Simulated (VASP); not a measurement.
# Be2Ag (Fd-3m) in VASP: notebook

Runs on Be2Ag. Level: r2SCAN. Tasks: single point.

All numbers are computed with VASP 6.6.1; they aren't measurements. Logs are shortened: lines on timing, memory, paths and dates and some standing lists are left out, and cuts for length are marked.

### Step 1. The cell of the first run

The structure is cubic, space group Fd-3m (No. 227). Conventional cell: a = 6.252 Å, b = 6.252 Å, c = 6.252 Å, α = 90.00°, β = 90.00°, γ = 90.00°. Within 2.9 Å of Be (site symmetry -3m) lie 6 Be at 2.21 Å and 6 Ag at 2.59 Å. Within 3.4 Å of Ag (site symmetry -43m) lie 12 Be at 2.59 Å and 4 Ag at 2.71 Å.

### Step 2. Single point, r2SCAN

Input file POSCAR:

```
Be2Ag
1.0
    0.0000000000      3.1258620500      3.1258620500
    3.1258620500      0.0000000000      3.1258620500
    3.1258620500      3.1258620500      0.0000000000
Be Ag
4 2
Direct
    0.6250000000      0.6250000000      0.6250000000
    0.1250000000      0.6250000000      0.6250000000
    0.6250000000      0.6250000000      0.1250000000
    0.6250000000      0.1250000000      0.6250000000
    0.0000000000      0.0000000000      0.0000000000
    0.2500000000      0.2500000000      0.2500000000
```

Input file INCAR.step1:

```
SYSTEM = Be2Ag
  PREC = Accurate
  ENCUT = 520
  ISMEAR = -1
  SIGMA = 0.1
  LREAL = .False.
  LASPH = .True.
  NELM = 80
  NBANDS = 24
  GGA = PE
  ALGO = Normal
  EDIFF = 1E-4
  LWAVE = .True.
  LCHARG = .False.
```

Input file INCAR.step2:

```
SYSTEM = Be2Ag
  PREC = Accurate
  ENCUT = 520
  EDIFF = 1E-6
  ISMEAR = -1
  SIGMA = 0.1
  LREAL = .False.
  LASPH = .True.
  NELM = 80
  ALGO = Normal
  ISIF = 2
  LWAVE = .False.
  LCHARG = .True.
  METAGGA = R2SCAN
  LMIXTAU = .True.
  LELF = .True.
  LVHAR = .True.
  NBANDS = 24
  ISTART = 1
```

Input file KPOINTS:

```
regular mesh
0
Gamma
  9 9 9
  0 0 0
```

Potentials or basis: VASP PAW PBE potentials, release 64 (Be, Ag).

Command:

```bash
cat potpaw_PBE.64/Be/POTCAR potpaw_PBE.64/Ag/POTCAR > POTCAR
cp INCAR.step1 INCAR
mpirun -np 1 vasp_std > vasp.out
cp INCAR.step2 INCAR
mpirun -np 1 vasp_std > vasp.out
```

OUTCAR:

```text
SYSTEM = Be2Ag
   PREC = Accurate
   ENCUT = 520
   EDIFF = 1E-6
   ISMEAR = -1
   LREAL = .False.
   LASPH = .True.
   NELM = 80
   ISIF = 2
   METAGGA = R2SCAN
   ISTART = 1

 ion  position               nearest neighbor table
   1  0.625  0.625  0.625-   2 2.21   3 2.21   4 2.21   3 2.21   4 2.21   2 2.21   6 2.59   5 2.59
                             6 2.59   5 2.59   6 2.59   5 2.59
   2  0.125  0.625  0.625-   1 2.21   3 2.21   4 2.21   1 2.21   3 2.21   4 2.21   5 2.59   6 2.59
                             5 2.59   5 2.59   6 2.59   6 2.59
   3  0.625  0.625  0.125-   1 2.21   1 2.21   2 2.21   4 2.21   4 2.21   2 2.21   6 2.59   5 2.59
                             6 2.59   5 2.59   6 2.59   5 2.59
   4  0.625  0.125  0.625-   1 2.21   3 2.21   1 2.21   2 2.21   3 2.21   2 2.21   5 2.59   6 2.59
                             5 2.59   6 2.59   6 2.59   5 2.59
   5  0.000  0.000  0.000-   1 2.59   3 2.59   4 2.59   1 2.59   2 2.59   3 2.59   1 2.59   2 2.59
                             4 2.59   2 2.59   3 2.59   4 2.59   6 2.71   6 2.71   6 2.71   6 2.71
   6  0.250  0.250  0.250-   2 2.59   3 2.59   4 2.59   1 2.59   2 2.59   4 2.59   1 2.59   2 2.59
                             3 2.59   1 2.59   3 2.59   4 2.59   5 2.71   5 2.71   5 2.71   5 2.71

  LATTYP: Found a face centered cubic cell.
 ALAT       =     6.2517241000

  Lattice vectors:

 A1 = (   0.0000000000,   3.1258620500,   3.1258620500)
 A2 = (   3.1258620500,   0.0000000000,   3.1258620500)
 A3 = (   3.1258620500,   3.1258620500,   0.0000000000)

Analysis of symmetry for initial positions (statically):
=====================================================================
 Subroutine PRICEL returns:
 Original cell was already a primitive cell.

 Routine SETGRP: Setting up the symmetry group for a
 face centered cubic supercell.

 Subroutine GETGRP returns: Found 48 space group operations
 (whereof 24 operations were pure point group operations)
 out of a pool of 48 trial point group operations.

The static configuration has the point symmetry T_d .
 The point group associated with its full space group is O_h .

Analysis of symmetry for dynamics (positions and initial velocities):
=====================================================================
 Subroutine PRICEL returns:
 Original cell was already a primitive cell.

 Routine SETGRP: Setting up the symmetry group for a
 face centered cubic supercell.

 Subroutine GETGRP returns: Found 48 space group operations
 (whereof 24 operations were pure point group operations)
 out of a pool of 48 trial point group operations.

[... 113 lines left out ...]
   IBRION =     -1    ionic relax: 0-MD 1-quasi-New 2-CG
   NFREE  =      0    steps in history (QN), initial steepest desc. (CG)
   ISIF   =      2    stress and relaxation
   ISYM   =      2    0-nonsym 1-usesym 2-fastsym
   POTIM  = 0.5000    time-step for ionic-motion
   TEBEG  =    0.0;   TEEND  =   0.0 temperature during run
   PSTRESS=    0.0 pullay stress
   NELECT =      30.0000    total number of electrons
   NUPDOWN=      -1.0000    fix difference up-down
   EMIN   =  10.00;   EMAX   =-10.00  energy-range for DOS
   EFERMI =   0.00;   METHOD = LEGACY
   ISMEAR =    -1;   SIGMA  =   0.10  broadening in eV -4-tet -1-fermi 0-gaus
   EFERMI_NEDOS =   21; number of points for ismear=-14 and -15
   IALGO  =     38    algorithm
   IMIX   =      4    mixing-type and parameters
     AMIX     =   0.40;   BMIX     =  1.00
     AMIX_MAG =   1.60;   BMIX_MAG =  1.00
  volume/ion in A,a.u.               =      10.18        68.70
  Fermi-wavevector in a.u.,A,eV,Ry     =   1.291622  2.440812 22.698429  1.668287
  Thomas-Fermi vector in A             =   2.423381
   LORBIT       =      0    0 simple, 1 ext, 2 COOP (PROOUT), +10 PAW based schemes
   METAGGA = R2SCAN    functional components
   LHFCALC =     F    Hartree Fock is set to
   AEXX    =    0.0000 exact exchange contribution
   IVDW    =     0    specifies the selected vdW correction
   LEPSILON=     F    determine dielectric tensor
   LRPA    =     F    only Hartree local field effects (RPA)
 non-spin polarized calculation
  energy-cutoff  :      520.00
  volume of cell :       61.09
 maximum number of plane-waves:      1657
 NGX is ok and might be reduce to    36
   NGX = 17   NGY = 17   NGZ = 17

 number of electron      30.0000001 magnetization

 Free energy of the ion-electron system (eV)
  ---------------------------------------------------
  ext. energy  EPLUGINS =         0.00000000
  ---------------------------------------------------
  free energy    TOTEN  =       -59.83372444 eV

  energy without entropy =      -59.80842446  energy(sigma->0) =      -59.82107445

 E-fermi :   8.9340     XC(G=0): -12.7786

 val. band max:        8.9273748756   @ k =   0.3333   0.2222   0.0000
 cond. band min:       8.9355835960   @ k =   0.4444   0.3333   0.1111
 fundamental gap:      0.0082087205
 Fermi energy:         8.9340076555

 k-point     1 :       0.0000    0.0000    0.0000
  band No.  band energies     occupation
      1      -2.1894      2.00000
      2       1.4439      2.00000
      3       1.4439      2.00000
      4       2.0472      2.00000
      5       2.0472      2.00000
      6       2.0472      2.00000
[... 637 lines left out ...]
     23      19.6034      0.00000
     24      20.6522      0.00000

 [... further k-points ...]

------------------------ aborting loop because EDIFF is reached ----------------------------------------

  FORCE on cell =-STRESS in cart. coord.  units (eV):
  Direction    XX          YY          ZZ          XY          YZ          ZX
  --------------------------------------------------------------------------------------
  -------------------------------------------------------------------------------------
  Total        3.6761532      3.6761532      3.6761532     -0.0000000     -0.0000000      0.0000000
  in kB       96.4194743     96.4194743     96.4194743     -0.0000000     -0.0000000      0.0000000
  external PRESSURE =      96.4194743 kB  Pullay stress =       0.0000000 kB

 VOLUME and BASIS-vectors are now :
 -----------------------------------------------------------------------------
  energy-cutoff  :      520.00
  volume of cell :       61.09
      direct lattice vectors                 reciprocal lattice vectors
     0.000000000  3.125862050  3.125862050    -0.159955875  0.159955875  0.159955875
     3.125862050  0.000000000  3.125862050     0.159955875 -0.159955875  0.159955875
     3.125862050  3.125862050  0.000000000     0.159955875  0.159955875 -0.159955875

 POSITION                                       TOTAL-FORCE (eV/Angst)
 -----------------------------------------------------------------------------------
      3.90733      3.90733      3.90733        -0.000000      0.000000     -0.000000
      3.90733      2.34440      2.34440        -0.000000      0.000000     -0.000000
      2.34440      2.34440      3.90733        -0.000000      0.000000      0.000000
      2.34440      3.90733      2.34440        -0.000000      0.000000      0.000000
      0.00000      0.00000      0.00000        -0.000000     -0.000000     -0.000000
      1.56293      1.56293      1.56293         0.000000      0.000000      0.000000
 -----------------------------------------------------------------------------------
    total drift:                                0.000000     -0.000000     -0.000000

  FREE ENERGIE OF THE ION-ELECTRON SYSTEM (eV)
  ---------------------------------------------------
  free  energy   TOTEN  =       -59.8337244362 eV

  energy  without entropy=      -59.8084244584  energy(sigma->0) =      -59.82107445
```

OSZICAR.step1:

```text
N       E                     dE             d eps       ncg     rms          rms(c)
DAV:   1     0.142408679943E+03    0.14241E+03   -0.14072E+04  1688   0.117E+03
DAV:   2    -0.212170577825E+02   -0.16363E+03   -0.15353E+03  1896   0.262E+02
DAV:   3    -0.254973615828E+02   -0.42803E+01   -0.42325E+01  2200   0.452E+01
DAV:   4    -0.255317738226E+02   -0.34412E-01   -0.34405E-01  1768   0.471E+00
DAV:   5    -0.255322428866E+02   -0.46906E-03   -0.46906E-03  2192   0.519E-01    0.161E+01
DAV:   6    -0.207314854043E+02    0.48008E+01   -0.20711E+01  1856   0.514E+01    0.127E+01
DAV:   7    -0.203141716685E+02    0.41731E+00   -0.24817E+00  1784   0.156E+01    0.454E+00
DAV:   8    -0.202622921135E+02    0.51880E-01   -0.13146E-01  2000   0.305E+00    0.125E+00
DAV:   9    -0.202506313909E+02    0.11661E-01   -0.14437E-02  1952   0.151E+00    0.808E-02
DAV:  10    -0.202505832840E+02    0.48107E-04   -0.12054E-03  1896   0.221E-01    0.109E-01
DAV:  11    -0.202504413884E+02    0.14190E-03   -0.16375E-04  1488   0.152E-01    0.150E-02
DAV:  12    -0.202504422222E+02   -0.83378E-06   -0.27093E-05   976   0.336E-02
   1 F= -.20250442E+02 E0= -.20236899E+02  d E =-.270858E-01
```

It took 3.3 min on 1 thread of Intel Xeon 6975P-C (Granite Rapids), shared host; peak memory 0.23 GiB.

Results:

```yaml
Free_energy: -59.8337 eV
Pressure: 9.6 GPa
Band_gap_on_the_k_mesh: zero (bands 15 and 16 overlap by 2.24 eV)
```

Levels at points of the mesh, in eV from the Fermi level:
```tsv
k point	band 12	band 13	band 14	band 15	band 16	band 17	band 18	band 19
(0.00, 0.00, 0.00)	-3.80	0.42	0.42	0.42	3.11	3.57	3.57	3.57
```

Caveat: the cell stands under pressure; the PAW data sets were made with another functional, which shifts forces and pressure a little.

### Step 3. Single point, r2SCAN

This run uses another cell than the first one, of 10.40 Å³/atom.

Edit POSCAR of step 2 so:

```diff
@@ -2,5 +2,5 @@
 1.0
-    0.0000000000      3.1258620500      3.1258620500
-    3.1258620500      0.0000000000      3.1258620500
-    3.1258620500      3.1258620500      0.0000000000
+    0.0000000000      3.1478758900      3.1478758900
+    3.1478758900      0.0000000000      3.1478758900
+    3.1478758900      3.1478758900      0.0000000000
 Be Ag
```

Input file INCAR.step1:

```
PREC = Accurate
ENCUT = 520
ISMEAR = -1
SIGMA = 0.1
LREAL = False
LASPH = True
NELM = 60
NBANDS = 24
GGA = PE
ALGO = Normal
EDIFF = 1E-4
LWAVE = True
LCHARG = False
```

Input file INCAR.step2:

```
PREC = Accurate
ENCUT = 520
EDIFF = 1E-7
ISMEAR = -1
SIGMA = 0.1
LREAL = False
LASPH = True
NELM = 60
ALGO = Normal
ISIF = 2
LWAVE = False
LCHARG = False
METAGGA = R2SCAN
LMIXTAU = True
NBANDS = 24
ISTART = 1
```

Input file KPOINTS:

```
regular mesh
0
Gamma
  9 9 9
```

Potentials or basis: VASP PAW PBE potentials, release 64 (Be, Ag).

Command:

```bash
cat potpaw_PBE.64/Be/POTCAR potpaw_PBE.64/Ag/POTCAR > POTCAR
cp INCAR.step1 INCAR
mpirun -np 1 vasp_std > vasp.out
cp INCAR.step2 INCAR
mpirun -np 1 vasp_std > vasp.out
```

Run time: 4.2 min. Hardware: 1 thread of Intel Xeon 6975P-C (Granite Rapids), shared host; peak memory 0.23 GiB.

Results (log left out):

```
Free energy            : -59.8976 eV
Pressure               : 6.1 GPa
Band gap on the k mesh : zero (bands 15 and 16 overlap by 2.22 eV)
```

Levels at points of the mesh, in eV from the Fermi level:
| k point | band 12 | band 13 | band 14 | band 15 | band 16 | band 17 | band 18 | band 19 |
| --- | --- | --- | --- | --- | --- | --- | --- | --- |
| (0.00, 0.00, 0.00) | -3.71 | 0.42 | 0.42 | 0.42 | 3.04 | 3.50 | 3.50 | 3.50 |

Caveat: the cell stands under pressure; the PAW data sets were made with another functional, which shifts forces and pressure a little.

(Part 1 of 2 ends here.)

The gap in the log of VASP goes by the Fermi energy; the results here count the filled bands.